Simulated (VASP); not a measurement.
# NbB2 (P6/mmm) in VASP: a series of runs

Runs on NbB2. Level: PBEsol. Tasks: single point.

Program: VASP 6.6.1. These are calculated values, not measurements. Logs are shortened: lines on timing, memory, paths and dates and some standing lists are left out, and cuts for length are marked.

## 1. The cell of the first run

The structure is hexagonal, space group P6/mmm (No. 191). The conventional cell has a = 3.059 Å, b = 3.059 Å, c = 3.245 Å, α = 90.00°, β = 90.00°, γ = 120.00°. Within 3.3 Å of Nb (site symmetry 6/mmm) lie 12 B at 2.40 Å and 8 Nb at 3.06 to 3.25 Å. Within 2.3 Å of B (site symmetry -6m2) lie 3 B at 1.77 Å.

## 2. Single point, PBEsol

INCAR

```
  PREC = Accurate
  ENCUT = 520
  EDIFF = 1E-6
  ISMEAR = 0
  SIGMA = 0.1
  LREAL = False
  LASPH = True
  NELM = 80
  ALGO = Normal
  ISIF = 2
  LWAVE = False
  LCHARG = True
  GGA = PS
  LELF = True
  LVHAR = True
  NBANDS = 16
```

KPOINTS

```
Automatic mesh
0
Gamma
  15 15 12
```

POSCAR

```
NbB2
1.0
    3.0594221991      0.0000000000      0.0000000000
   -1.5297110995      2.6495373453      0.0000000000
    0.0000000000      0.0000000000      3.2450787483
Nb B
1 2
Direct
    0.0000000000      0.0000000000      0.0000000000
    0.3333333333      0.6666666667      0.5000000000
    0.6666666667      0.3333333333      0.5000000000
```

Potentials or basis: VASP PAW PBE potentials, release 64 (Nb_sv, B).

The run is started by

```bash
$ cat potpaw_PBE.64/Nb_sv/POTCAR potpaw_PBE.64/B/POTCAR > POTCAR
$ mpirun -np 1 vasp_std > vasp.out
```

OUTCAR:

```text
PREC = Accurate
   ENCUT = 520
   EDIFF = 1E-6
   ISMEAR = 0
   LREAL = False
   LASPH = True
   NELM = 80
   ISIF = 2
   GGA = PS

 ion  position               nearest neighbor table
   1  0.000  0.000  0.000-   2 2.40   3 2.40   2 2.40   3 2.40   2 2.40   2 2.40   3 2.40   3 2.40
                             3 2.40   3 2.40   2 2.40   2 2.40
   2  0.333  0.667  0.500-   3 1.77   3 1.77   3 1.77   1 2.40   1 2.40   1 2.40   1 2.40   1 2.40
                             1 2.40
   3  0.667  0.333  0.500-   2 1.77   2 1.77   2 1.77   1 2.40   1 2.40   1 2.40   1 2.40   1 2.40
                             1 2.40

  LATTYP: Found a hexagonal cell.
 ALAT       =     3.0594221991
 C/A-ratio  =     1.0606835334

  Lattice vectors:

 A1 = (   3.0594221991,   0.0000000000,   0.0000000000)
 A2 = (  -1.5297110995,   2.6495373453,   0.0000000000)
 A3 = (   0.0000000000,   0.0000000000,   3.2450787483)

Analysis of symmetry for initial positions (statically):
=====================================================================
 Subroutine PRICEL returns:
 Original cell was already a primitive cell.

 Routine SETGRP: Setting up the symmetry group for a
 hexagonal supercell.

 Subroutine GETGRP returns: Found 24 space group operations
 (whereof 24 operations were pure point group operations)
 out of a pool of 24 trial point group operations.

The static configuration has the point symmetry D_6h.

Analysis of symmetry for dynamics (positions and initial velocities):
=====================================================================
 Subroutine PRICEL returns:
 Original cell was already a primitive cell.

 Routine SETGRP: Setting up the symmetry group for a
 hexagonal supercell.

 Subroutine GETGRP returns: Found 24 space group operations
 (whereof 24 operations were pure point group operations)
 out of a pool of 24 trial point group operations.

The dynamic configuration has the point symmetry D_6h.

 Subroutine INISYM returns: Found 24 space group operations
 (whereof 24 operations are pure point group operations),
 and found     1 'primitive' translations

----------------------------------------------------------------------------------------

                                     Primitive cell

  volume of cell :      26.3048

  direct lattice vectors                    reciprocal lattice vectors
     3.059422199  0.000000000  0.000000000     0.326859104  0.188712192  0.000000000
    -1.529711100  2.649537345  0.000000000     0.000000000  0.377424384  0.000000000
     0.000000000  0.000000000  3.245078748     0.000000000  0.000000000  0.308158932

  length of vectors
     3.059422199  3.059422199  3.245078748     0.377424384  0.377424384  0.308158932

  position of ions in fractional coordinates (direct lattice)
     0.000000000  0.000000000  0.000000000
     0.333333333  0.666666667  0.500000000
     0.666666667  0.333333333  0.500000000

  ion indices of the primitive-cell ions
   primitive index   ion index
                 1           1
                 2           2
                 3           3

----------------------------------------------------------------------------------------

 KPOINTS: Automatic mesh

Automatic generation of k-mesh.
 Grid dimensions read from file:
 generate k-points for:   15   15   12

 Generating k-lattice:

  Cartesian coordinates                     Fractional coordinates (reciprocal lattice)
     0.021790607  0.012580813  0.000000000     0.066666667  0.000000000  0.000000000
     0.000000000  0.025161626  0.000000000     0.000000000  0.066666667  0.000000000
     0.000000000  0.000000000  0.025679911     0.000000000  0.000000000  0.083333333

  Length of vectors
     0.025161626  0.025161626  0.025679911

  Shift w.r.t. Gamma in fractional coordinates (k-lattice)
     0.000000000  0.000000000  0.000000000

 Subroutine IBZKPT returns following result:
 ===========================================

 Found    189 irreducible k-points:

 Following reciprocal coordinates:
            Coordinates               Weight
  0.000000  0.000000  0.000000      1.000000
  0.066667  0.000000  0.000000      6.000000
  0.133333  0.000000  0.000000      6.000000
  0.200000  0.000000  0.000000      6.000000
  0.266667  0.000000  0.000000      6.000000
  0.333333 -0.000000  0.000000      6.000000
[... 16 lines left out ...]
  0.333333  0.200000  0.000000     12.000000
  0.400000  0.200000  0.000000      6.000000
 [... further k-points ...]
   k-points           NKPTS =    189   k-points in BZ     NKDIM =    189   number of bands    NBANDS=     16
   number of dos      NEDOS =    301   number of ions     NIONS =      3
   total plane-waves  NPLWV =  13824
   dimension x,y,z NGX =    24 NGY =   24 NGZ =   24
   dimension x,y,z NGXF=    48 NGYF=   48 NGZF=   48
   ions per type =               1   2
   NGX,Y,Z   is equivalent  to a cutoff of  13.04, 13.04, 12.30 a.u.
   NGXF,Y,Z  is equivalent  to a cutoff of  26.08, 26.08, 24.59 a.u.
 SYSTEM =  unknown system
   PREC   = accura    normal or accurate (medium, high low for compatibility)
   ISTART =      0    job   : 0-new  1-cont  2-samecut
   ICHARG =      2    charge: 1-file 2-atom 10-const
   ISPIN  =      1    spin polarized calculation?
   LNONCOLLINEAR =      F non collinear calculations
   LSORBIT =      F    spin-orbit coupling
   LASPH  =      T    aspherical Exc in radial PAW
   ENCUT  =  520.0 eV  38.22 Ry    6.18 a.u.   5.69  5.69  6.03*2*pi/ulx,y,z
   NELM   =     80;   NELMIN=  2; NELMDL= -5     # of ELM steps
   EDIFF  = 0.1E-05   stopping-criterion for ELM
   LREAL  =      F    real-space projection
   EDIFFG = 0.1E-04   stopping-criterion for IOM
   NSW    =      0    number of steps for IOM
   IBRION =     -1    ionic relax: 0-MD 1-quasi-New 2-CG
   NFREE  =      0    steps in history (QN), initial steepest desc. (CG)
   ISIF   =      2    stress and relaxation
   ISYM   =      2    0-nonsym 1-usesym 2-fastsym
   POTIM  = 0.5000    time-step for ionic-motion
   TEBEG  =    0.0;   TEEND  =   0.0 temperature during run
   PSTRESS=    0.0 pullay stress
   NELECT =      19.0000    total number of electrons
   NUPDOWN=      -1.0000    fix difference up-down
   EMIN   =  10.00;   EMAX   =-10.00  energy-range for DOS
   EFERMI =   0.00;   METHOD = LEGACY
   ISMEAR =     0;   SIGMA  =   0.10  broadening in eV -4-tet -1-fermi 0-gaus
   EFERMI_NEDOS =   21; number of points for ismear=-14 and -15
   IALGO  =     38    algorithm
   IMIX   =      4    mixing-type and parameters
     AMIX     =   0.40;   BMIX     =  1.00
     AMIX_MAG =   1.60;   BMIX_MAG =  1.00
  volume/ion in A,a.u.               =       8.77        59.17
  Fermi-wavevector in a.u.,A,eV,Ry     =   1.468862  2.775748 29.355344  2.157557
  Thomas-Fermi vector in A             =   2.584309
   LORBIT       =      0    0 simple, 1 ext, 2 COOP (PROOUT), +10 PAW based schemes
   GGA     = PS    functional components
   LHFCALC =     F    Hartree Fock is set to
   AEXX    =    0.0000 exact exchange contribution
   IVDW    =     0    specifies the selected vdW correction
   LEPSILON=     F    determine dielectric tensor
   LRPA    =     F    only Hartree local field effects (RPA)
 non-spin polarized calculation
 Gauss-broadening in eV      SIGMA  =   0.10
  energy-cutoff  :      520.00
  volume of cell :       26.30
 maximum number of plane-waves:       721
 NGX is ok and might be reduce to    24
   NGX = 11   NGY = 11   NGZ = 13

 number of electron      19.0000000 magnetization

 Free energy of the ion-electron system (eV)
  ---------------------------------------------------
  ext. energy  EPLUGINS =         0.00000000
  ---------------------------------------------------
  free energy    TOTEN  =       -27.37257505 eV

  energy without entropy =      -27.36816036  energy(sigma->0) =      -27.37036770

 E-fermi :  13.1741     XC(G=0): -13.4227

 val. band max:       13.1736051767   @ k =   0.3333   0.0667   0.1667
 cond. band min:      13.1828549262   @ k =   0.3333   0.3333   0.0000
 fundamental gap:      0.0092497495
 Fermi energy:        13.1740728522

 k-point     1 :       0.0000    0.0000    0.0000
  band No.  band energies     occupation
      1     -42.4326      2.00000
      2     -18.6564      2.00000
      3     -18.1668      2.00000
      4     -18.1668      2.00000
      5      -1.4356      2.00000
      6       8.5717      2.00000
[... 8 lines left out ...]
     15      17.4975      0.00000
     16      17.6378      0.00000

 k-point     2 :       0.0667    0.0000    0.0000
  band No.  band energies     occupation
      1     -42.4280      2.00000
      2     -18.6499      2.00000
      3     -18.2069      2.00000
      4     -18.1757      2.00000
      5      -1.3396      2.00000
      6       8.3372      2.00000
[... 8 lines left out ...]
     15      18.1320      0.00000
     16      18.2938      0.00000

 k-point     3 :       0.1333    0.0000    0.0000
  band No.  band energies     occupation
      1     -42.4150      2.00000
      2     -18.6313      2.00000
      3     -18.3189      2.00000
      4     -18.2007      2.00000
      5      -1.0591      2.00000
      6       7.7292      2.00000
[... 8 lines left out ...]
     15      18.9886      0.00000
     16      19.6121      0.00000

 k-point     4 :       0.2000    0.0000    0.0000
  band No.  band energies     occupation
      1     -42.3956      2.00000
      2     -18.6038      2.00000
      3     -18.4806      2.00000
      4     -18.2374      2.00000
      5      -0.6146      2.00000
      6       6.9213      2.00000
[... 8 lines left out ...]
     15      19.5353      0.00000
     16      20.4019      0.00000
[... 324 lines left out ...]
 k-point    22 :       0.2667    0.2000    0.0000
  band No.  band energies     occupation
      1     -42.3309      2.00000
      2     -18.8705      2.00000
      3     -18.5117      2.00000
      4     -18.4893      2.00000
      5       1.5644      2.00000
      6       4.8578      2.00000
[... 8 lines left out ...]
     15      20.9042      0.00000
     16      23.1008      0.00000

 k-point    23 :       0.3333    0.2000    0.0000
  band No.  band energies     occupation
      1     -42.3202      2.00000
      2     -18.9195      2.00000
      3     -18.5445      2.00000
      4     -18.4963      2.00000
      5       2.3611      2.00000
      6       4.1244      2.00000
[... 8 lines left out ...]
     15      21.5278      0.00000
     16      23.0143      0.00000

 k-point    24 :       0.4000    0.2000    0.0000
  band No.  band energies     occupation
      1     -42.3163      2.00000
      2     -18.9360      2.00000
      3     -18.5647      2.00000
      4     -18.4908      2.00000
      5       3.0146      2.00000
      6       3.4827      2.00000
[... 8 lines left out ...]
     15      21.9905      0.00000
     16      22.8216      0.00000

 [... further k-points ...]

------------------------ aborting loop because EDIFF is reached ----------------------------------------

  FORCE on cell =-STRESS in cart. coord.  units (eV):
  Direction    XX          YY          ZZ          XY          YZ          ZX
  --------------------------------------------------------------------------------------
  -------------------------------------------------------------------------------------
  Total        1.9544887      1.9544887      1.9076088      0.0000000      0.0000000      0.0000000
  in kB      119.0444230    119.0444230    116.1890485      0.0000000      0.0000000      0.0000000
  external PRESSURE =     118.0926315 kB  Pullay stress =       0.0000000 kB

 VOLUME and BASIS-vectors are now :
 -----------------------------------------------------------------------------
  energy-cutoff  :      520.00
  volume of cell :       26.30
      direct lattice vectors                 reciprocal lattice vectors
     3.059422199  0.000000000  0.000000000     0.326859104  0.188712192  0.000000000
    -1.529711100  2.649537345  0.000000000     0.000000000  0.377424384  0.000000000
     0.000000000  0.000000000  3.245078748     0.000000000  0.000000000  0.308158932

 POSITION                                       TOTAL-FORCE (eV/Angst)
 -----------------------------------------------------------------------------------
      0.00000      0.00000      0.00000         0.000000      0.000000      0.000000
     -0.00000      1.76636      1.62254        -0.000000     -0.000000     -0.000000
      1.52971      0.88318      1.62254         0.000000      0.000000      0.000000
 -----------------------------------------------------------------------------------
    total drift:                               -0.000000      0.000000      0.000000

  FREE ENERGIE OF THE ION-ELECTRON SYSTEM (eV)
  ---------------------------------------------------
  free  energy   TOTEN  =       -27.3725750484 eV

  energy  without entropy=      -27.3681603574  energy(sigma->0) =      -27.37036770
```

Run time: 89 s. Hardware: 1 thread of Intel Xeon 8259CL, shared host; peak memory 0.2 GiB.

Results:

- Free energy: -27.3726 eV
- Pressure: 11.8 GPa
- Band gap on the k mesh: zero (an odd number of electrons rules out a gap without spin polarisation)

Stress tensor (GPa, compression positive):
```
11.90  0.00  0.00
 0.00 11.90  0.00
 0.00  0.00 11.62
```

Levels at points of the mesh, in eV from the Fermi level:
```
           k point  band 6  band 7  band 8  band 9  band 10  band 11  band 12  band 13
(0.00, 0.00, 0.00)   -4.60   -4.60   -4.55   -3.15     1.35     1.35     3.39     3.39
(0.00, 0.00, 0.50)   -8.89   -2.11   -2.11   -1.97    -1.97    -1.27    -1.27     0.84
```

Caveat: the cell stands under pressure; the PAW data sets were made with another functional, which shifts forces and pressure a little; an odd number of electrons without spin polarisation forces a metal; a magnetic or distorted state may lie lower.

## 3. Single point, PBEsol

This run uses another cell than the first one, of 9.13 Å³/atom.

INCAR

```
SYSTEM = NbB2
  ALGO = Normal
  EDIFF = 1E-6
  ENCUT = 520
  GGA = PS
  ISIF = 2
  ISMEAR = 0
  LASPH = .TRUE.
  LCHARG = .FALSE.
  LREAL = .FALSE.
  LWAVE = .FALSE.
  NBANDS = 16
  NELM = 60
  PREC = Accurate
  SIGMA = 0.1
```

KPOINTS

```
k-points
0
G
  15 15 12
  0 0 0
```

POSCAR

```
NbB2
1.0
    3.0975452449      0.0000000000      0.0000000000
   -1.5487726225      2.6825528715      0.0000000000
    0.0000000000      0.0000000000      3.2960716762
Nb B
1 2
Direct
    0.0000000000      0.0000000000      0.0000000000
    0.3333333333      0.6666666667      0.5000000000
    0.6666666667      0.3333333333      0.5000000000
```

Potentials or basis: VASP PAW PBE potentials, release 64 (Nb_sv, B).

The run is started by

```bash
$ cat potpaw_PBE.64/Nb_sv/POTCAR potpaw_PBE.64/B/POTCAR > POTCAR
$ mpirun -np 1 vasp_std > vasp.out
```

Wall time 1.7 min (1 thread of Intel Xeon 8259CL, shared host); peak memory 0.21 GiB.

The run converged. Its results:

```
Free energy            : -27.4078 eV
Pressure               : -1.2 GPa
Band gap on the k mesh : zero (an odd number of electrons rules out a gap without spin polarisation)
```

Stress tensor (GPa, compression positive):
```
-1.09  0.00  0.00
 0.00 -1.09  0.00
 0.00  0.00 -1.38
```

Levels at points of the mesh, in eV from the Fermi level:
| k point | band 5 | band 6 | band 7 | band 8 | band 9 | band 10 | band 11 | band 12 | band 13 | band 14 |
| --- | --- | --- | --- | --- | --- | --- | --- | --- | --- | --- |
| (0.00, 0.00, 0.00) | -14.35 | -4.40 | -4.40 | -4.35 | -3.13 | 1.26 | 1.26 | 3.20 | 3.20 | 4.25 |
| (0.00, 0.00, 0.50) | -11.95 | -8.67 | -2.01 | -2.01 | -1.85 | -1.85 | -1.20 | -1.20 | 0.72 | 4.21 |

Caveat: the PAW data sets were made with another functional, which shifts forces and pressure a little; an odd number of electrons without spin polarisation forces a metal; a magnetic or distorted state may lie lower.

## 4. Single point, PBEsol

This run uses another cell than the first one, of 9.07 Å³/atom.

INCAR

```
SYSTEM = NbB2
PREC = Accurate
ENCUT = 520
EDIFF = 1E-6
ISMEAR = 0
SIGMA = 0.1
LREAL = .False.
LASPH = .True.
NELM = 80
ALGO = Normal
ISIF = 2
LWAVE = .False.
LCHARG = .False.
GGA = PS
NBANDS = 16
```

KPOINTS

```
Automatic mesh
0
Gamma
  15 15 12
  0 0 0
```

POSCAR

```
NbB2
1.0
    3.0913693716      0.0000000000      0.0000000000
   -1.5456846858      2.6772044083      0.0000000000
    0.0000000000      0.0000000000      3.2871720986
Nb B
1 2
Direct
    0.0000000000      0.0000000000      0.0000000000
    0.3333333333      0.6666666667      0.5000000000
    0.6666666667      0.3333333333      0.5000000000
```

The run is started by

```bash
$ cat potpaw_PBE.64/Nb_sv/POTCAR potpaw_PBE.64/B/POTCAR > POTCAR
$ mpirun -np 1 vasp_std > vasp.out
```

Run time: 86 s. Hardware: 1 thread of Intel Xeon 8259CL, shared host; peak memory 0.2 GiB.

It converged, with:

```yaml
Free_energy: -27.4079 eV
Pressure: 0.8 GPa
Band_gap_on_the_k_mesh: zero (an odd number of electrons rules out a gap without spin polarisation)
```

Stress tensor (GPa, compression positive):
```
0.91 0.00 0.00
0.00 0.91 0.00
0.00 0.00 0.67
```

Levels at points of the mesh, in eV from the Fermi level:
| k point | band 5 | band 6 | band 7 | band 8 | band 9 | band 10 | band 11 | band 12 | band 13 | band 14 |
| --- | --- | --- | --- | --- | --- | --- | --- | --- | --- | --- |
| (0.00, 0.00, 0.00) | -14.39 | -4.43 | -4.43 | -4.39 | -3.13 | 1.27 | 1.27 | 3.23 | 3.23 | 4.26 |
| (0.00, 0.00, 0.50) | -11.96 | -8.71 | -2.02 | -2.02 | -1.87 | -1.87 | -1.22 | -1.22 | 0.74 | 4.20 |

Caveat: the PAW data sets were made with another functional, which shifts forces and pressure a little; an odd number of electrons without spin polarisation forces a metal; a magnetic or distorted state may lie lower.

## 5. Overview

```csv
cell,gap on the mesh (eV),pressure (GPa)
"a = 3.059, b = 3.059, c = 3.245 Å, angles 90.0, 90.0, 120.0°, 3 atoms",none,11.8
"a = 3.098, b = 3.098, c = 3.296 Å, angles 90.0, 90.0, 120.0°, 3 atoms",none,-1.2
"a = 3.091, b = 3.091, c = 3.287 Å, angles 90.0, 90.0, 120.0°, 3 atoms",none,0.8
```

Alike in all rows: task single point; level PBEsol; potentials or basis VASP PAW PBE potentials, release 64 (Nb_sv, B); no spin polarisation; k mesh 15 × 15 × 12; cutoff (eV) 520; smearing gaussian 0.1 eV.

Caveats: the PAW data sets were made with another functional, which shifts forces and pressure a little; an odd number of electrons without spin polarisation forces a metal; a magnetic or distorted state may lie lower; the cell stands under pressure (at least some runs).

Absolute energies hang on the potentials; compare differences alone.

The gap in the log of VASP goes by the Fermi energy; the results here count the filled bands.